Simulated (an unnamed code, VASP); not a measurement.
# RbO (Immm) in two plane-wave programs, part 2 of 2

One calculation is typed for both programs; each brings its own data sets. How far apart do they land? The cell is taken from a series of runs on this material, whose earlier steps may have relaxed, scaled, displaced or heated it; both programs get it as it stands.

VASP 6.6.1 and the unnamed code.

So far: The starting structure; VASP: relaxation of cell and atoms, PBEsol.

**3. The unnamed code: relaxation of cell and atoms, PBEsol**

Level of this step: the unnamed code beside VASP: Kohn-Sham DFT, plane waves, PBEsol (unnamed code).

The unnamed code runs on its PAW soft_1 files.

The same cell, functional, mesh and smearing now go to the unnamed code.

Input file input.yaml:

```yaml
crystal:
  lattice:
    - [-2.0933999, 2.9883884, 3.538306]
    - [2.0933999, -2.9883884, 3.538306]
    - [2.0933999, 2.9883884, -3.538306]
  atoms:
    - { symbol: Rb, position: [0.25626393, 0.25626393, 0.0] }
    - { symbol: Rb, position: [0.74373607, 0.74373607, 0.0] }
    - { symbol: O, position: [0.62688266, 0.0, 0.62688266] }
    - { symbol: O, position: [0.37311734, 0.0, 0.37311734] }
basis:
  ecutwfc: 420
  xc_grid: 2
hamiltonian:
  xc: pbesol
  pseudopotentials: { kind: paw, paw: { folder: soft_1 }, xc_functional: pbe }
kpoints:
  mp_grid: { grid: [8, 8, 8] }
scf:
  occupations: { method: fermi_dirac, width: 0.01 }
  max_iter: 150
output:
  forces: true
  stress: true
relax:
  f_tol: 0.01
  max_steps: 60
  cell: {}
checkpoint:
  write: "../pbesol.run"
  compress: false
  write_wavefunctions: false
  write_every: 100000
```

Run with:

```console
$ dft run input.yaml --threads 4 --pin off --max-ram 7536MiB --backend cpu --events-out ev --progress --plain --runs-dir out
```

Numbers of over 12 decimals in the logs are rounded to 6 here.

Log:

```text
Engine: dft, aarch64-unknown-linux-gnu
Pseudopotentials: kind: paw
Pseudopotential: Rb, paw, valence charge 9, recommended cutoff 420 eV (normal), soft_1/Rb.paw
Pseudopotential: O, paw, valence charge 6, recommended cutoff 420 eV (normal), soft_1/O.paw
Functional definition: PBEsol
  exchange = pbesol_x
  correlation = pbesol_c
Crystal: 4 atoms, lattice volume = 88.541 Å³
Basis set: ecut = 420 eV, 1733 PW (Γ), exchange–correlation on 72×72×72 points (8 copies of the dense FFT grid, shifted against one another)
Bands: 19, of which v1, the nominal top of the filled ones, is band 15 counted from 1 (14 counted from 0)
Symmetry: 8 space group operations
Space group: Immm (ITA 71), of the structure as read, at distance tolerance 4.5e-5 Å
k-points: 95 of 512
Non-local potential: Rb, projectors of the file, l = 0: 3, l = 1: 2, l = 2: 2
Non-local potential: O, projectors of the file, l = 0: 2, l = 1: 2, l = 2: 1
PAW form: soft (Blöchl's): semilocal exchange-correlation on the pseudo side does not see the compensation charge
PAW frozen core: Rb, regenerated for the run's functional, and the local potential with it (the file was generated under x = pbe(κ = 0.804, μ = 0.219515), c = pbe(β = 0.066725))
PAW frozen core: O, regenerated for the run's functional, and the local potential with it (the file was generated under x = pbe(κ = 0.804, μ = 0.219515), c = pbe(β = 0.066725))
PAW one-centre angular grid: Rb, 110 points (default); XC on 64 Gauss nodes
PAW one-centre angular grid: O, 110 points (default); XC on 64 Gauss nodes
Initial density: superposition of atomic densities (chi_scale 0.1, normalization cell, long waves kept (reshape's long-wave potential 0.00 eV rms))
Initial wavefunctions: pseudopotential atomic-orbital guess
Functional: x = pbesol(κ = 0.804, μ = 0.123457), c = pbesol(β = 0.046)
SCF iter   1: F=—  HF=-7558.825512 eV  |F-HF|=—  |Δ(HF+E_count)|=         —  Δρ=1.36e-1  dr2=1.95e1  ethr=3.10e-3  ⟨swp⟩=6.6  Hψ=9815  notcnv=0
preconditioner: auto → none  [insulator: Δε(μ)=0.031 eV  Ē_g=12.460 eV  σ=0.010 eV  W_gap=0.62  n_scr=16 (ndim 8)  ℏωp=20.1 eV  f_vac=0.000  D(μ)=0.79/eV (n_scr^D=0)  ε∞_Penn≈3.6]
SCF iter   2: F=—  HF=-7555.085086 eV  |F-HF|=—  |Δ(HF+E_count)|=    3.74e0  Δρ=4.18e-2  dr2=1.04e0  ethr=3.10e-3  ⟨swp⟩=4.0  Hψ=5055  notcnv=0
SCF iter   3: F=—  HF=-7554.825575 eV  |F-HF|=—  |Δ(HF+E_count)|=   2.60e-1  Δρ=1.23e-2  dr2=6.85e-2  ethr=3.10e-3  ⟨swp⟩=3.6  Hψ=3912  notcnv=0  defer=1
SCF iter   4: F=—  HF=-7554.812467 eV  |F-HF|=—  |Δ(HF+E_count)|=   1.31e-2  Δρ=1.82e-3  dr2=2.35e-3  ethr=2.28e-4  ⟨swp⟩=3.3  Hψ=4572  notcnv=0
SCF iter   5: F=—  HF=-7554.811984 eV  |F-HF|=—  |Δ(HF+E_count)|=   4.83e-4  Δρ=5.89e-4  dr2=2.32e-4  ethr=7.82e-6  ⟨swp⟩=3.0  Hψ=3429  notcnv=0
SCF iter   6: F=—  HF=-7554.811979 eV  |F-HF|=—  |Δ(HF+E_count)|=   5.46e-6  Δρ=1.50e-4  dr2=2.85e-5  ethr=7.74e-7  ⟨swp⟩=2.7  Hψ=3349  notcnv=0
SCF iter   7: F=—  HF=-7554.811979 eV  |F-HF|=—  |Δ(HF+E_count)|=   8.27e-7  Δρ=5.37e-5  dr2=3.64e-6  ethr=9.49e-8  ⟨swp⟩=2.0  Hψ=2327  notcnv=0
SCF iter   8: F=—  HF=-7554.811980 eV  |F-HF|=—  |Δ(HF+E_count)|=   4.96e-7  Δρ=8.14e-6  dr2=1.20e-7  ethr=1.21e-8  ⟨swp⟩=2.0  Hψ=2784  notcnv=0
SCF iter   9: F=-7554.811980 eV  HF=-7554.811980 eV  |F-HF|=1.29e-10  |Δ(HF+E_count)|=   7.55e-8  Δρ=1.17e-6  dr2=1.29e-9  ethr=3.33e-10  ⟨swp⟩=5.0  Hψ=6933  notcnv=0
SCF 1 converged in 9 iterations: F = -7554.811980 eV  dr2 = 1.29e-9
  greatest PAW one-centre occupation: 0.973 electrons in one spin orbital (limit 2), on the Rb atom at site 1 (counted from 0), in its partial waves of l = 0
relax step   1: F+E_penalty+E_count = -7554.81197993 eV  Δ(F+E_penalty+E_count) = +0.000e0 eV  max|allowed force component| = 4.273e-1 eV/Å  Δτ_max = 0.0000 Å  P = -1.130 GPa  Ω = 88.541 Å³  (9 SCF iters, dr2 threshold 1.00e-7 eV, accepted)
[...]
relax step   4: F+E_penalty+E_count = -7554.82521447 eV  Δ(F+E_penalty+E_count) = -9.268e-4 eV  max|allowed force component| = 4.775e-3 eV/Å  Δτ_max = 0.0010 Å  P = +0.007 GPa  Ω = 86.501 Å³  energy of the carried Pulay correction = +2.361e-3 eV  (5 SCF iters, dr2 threshold 1.48e-7 eV, accepted)
[...]
relax step   5: F+E_penalty+E_count = -7554.82314295 eV  Δ(F+E_penalty+E_count) = +2.072e-3 eV  max|allowed force component| = 4.559e-3 eV/Å  Δτ_max = 0.0000 Å  P = -0.038 GPa  Ω = 86.501 Å³  stress off target by 7.78e-2 GPa  SCF on the basis re-selected at this cell (its energy is not comparable with the rows above)  (6 SCF iters)
[...]
relax step   6: F+E_penalty+E_count = -7554.82326504 eV  Δ(F+E_penalty+E_count) = -1.221e-4 eV  max|allowed force component| = 1.142e-3 eV/Å  Δτ_max = 0.0009 Å  P = -0.004 GPa  Ω = 86.397 Å³  energy of the carried Pulay correction = +8.611e-5 eV  (5 SCF iters, dr2 threshold 1.51e-8 eV, accepted)
[...]
relax step   7: F+E_penalty+E_count = -7554.82319129 eV  Δ(F+E_penalty+E_count) = +7.375e-5 eV  max|allowed force component| = 1.129e-3 eV/Å  Δτ_max = 0.0000 Å  P = -0.005 GPa  Ω = 86.397 Å³  stress off target by 3.08e-2 GPa  SCF on the basis re-selected at this cell (its energy is not comparable with the rows above)  (4 SCF iters)
basis re-selected at this cell: Δ(F+E_penalty+E_count) = +7.375e-5 eV, ΔP = -0.001 GPa vs the last step (what re-selecting the basis moved, of the pressure what is left beyond the Pulay correction that the steps carried, after the strain that the cell walked since its last selection, with what the two solves' SCF thresholds leave and, on support functions, any second-order correction that the steps lacked; it is no m [...]
SCF converged after 4 iterations
Free energy (F): -7554.823191 eV
Harris-Foulkes:  -7554.823191 eV  (|F-HF|=1.27e-11)
Internal energy: -7554.823191 eV  (E = F + TS)
E sigma→0 (E₀):  -7554.823191 eV
Fermi energy:    6.988556 eV
--- Per-component energies (eV) ---
  E_band       = -150.904381
  E_kinetic    = 698.119253
  E_local      = -1928.532372  (includes V_loc(G=0)·N_el)
  E_nonlocal   = 483.287763
  E_hartree    = 601.572731
  E_xc         = -388.556910
  E_vxc        = -440.747036  (∫ρ·V_xc dr)
  E_paw        = -5458.644880  (= ΣΔE_a)
  E_vpaw       = -166.178831  (= ΣTr[D̂ρ^β])
  E_aug_tail   = 0.001462  (compensation charges beyond the density's cutoff)
  E_ewald      = -1562.388156
  E_core_change = 0.317918  (= ΣΔE_core)
  E_smearing   = -0.000000  (= −TS)
  E_closure    = -0.000000  (closes the sum)
  Σ components = -7554.823191   (vs F -7554.823191, Δ=0.00e0)
--- Forces (eV/Å), atoms counted from 1 ---
  atom   1  Rb     0.00000000     0.00000000    -0.00112923
  atom   2  Rb     0.00000000     0.00000000     0.00112923
  atom   3  O      0.00000000    -0.00043277     0.00000000
  atom   4  O      0.00000000     0.00043277     0.00000000
  max |Σ_I F_I| component: 2.17e-19 eV/Å
--- Stress (GPa, compression-positive) ---
        0.018061       0.000000       0.000000
        0.000000      -0.030764       0.000000
        0.000000       0.000000      -0.001573
  P = ⅓ Tr σ = -0.0048 GPa (-0.048 kbar)
--- Relaxed structure (5 steps of the walk, 4 accepted, 2 SCFs on fresh bases) ---
  F+E_penalty+E_count = -7554.82319129 eV   max|allowed force component| = 1.129e-3 eV/Å   (the final SCF, on the basis selected at the relaxed cell)
  cell:  # Å, volume = 86.3967 Å³
    - [-2.077879, 2.966159, 3.504469]
    - [2.077879, -2.966159, 3.504469]
    - [2.077879, 2.966159, -3.504469]
  atoms:
    - { symbol: Rb, position: [0.257377, 0.257377, 0] }
    - { symbol: Rb, position: [0.742623, 0.742623, 0] }
    - { symbol: O, position: [0.625804, 0, 0.625804] }
    - { symbol: O, position: [0.374196, 0, 0.374196] }
```

Run time: 28 s. Hardware: 4 threads of Arm Neoverse N1, shared host; peak memory 0.44 GiB.

In the SCF lines HF is the Harris–Foulkes energy and dr2 the Hartree energy of the density residual, in eV; the loop may stop once dr2 is under the threshold and the program's other checks hold. Hψ counts applications of the Hamiltonian.

**4. Side by side**

Known differences besides the potentials themselves: the cutoff is 420 eV in the unnamed code and 600 eV in VASP; the unnamed code makes its cores anew for this functional, VASP keeps those of its PBE data sets; the unnamed code adds a Pulay correction to the stress that steers its cell, VASP none. Total energies have different zeros and are not compared.

Both answers:

```tsv
quantity	unnamed code	VASP	difference
volume (Å³)	86.40	86.56	-0.19 %
edge a after relaxation, in the typed setting (Å)	5.040	5.043	-0.07 %
```

**5. Outcome**

| Item | Value |
| --- | --- |
| difference in volume (relaxation of cell and atoms, PBEsol) | -0.19 % |

What this shows: The difference in volume is -0.19 % (relaxation of cell and atoms, PBEsol), within the 1.2 % picked in this series as the mark of a large difference, as far as the stopping tolerances let one tell. How closely two codes agree says nothing of how well the functional describes the real material.

[Lines on the potential files, build, host, timing and source positions are cut from VASP's logs without a mark.]

[Logs are printed without paths, hosts, clocks, repeated set-up lines and the standing remarks that a program may print on its own settings, such as how far it seeks lower states.]

[Hosts, paths, dates, database ids (printed as entryN), source tags and the programs' standing remarks are cut or masked in the printed files.]

[VASP runs that did not converge can be left out without a line of their own.]
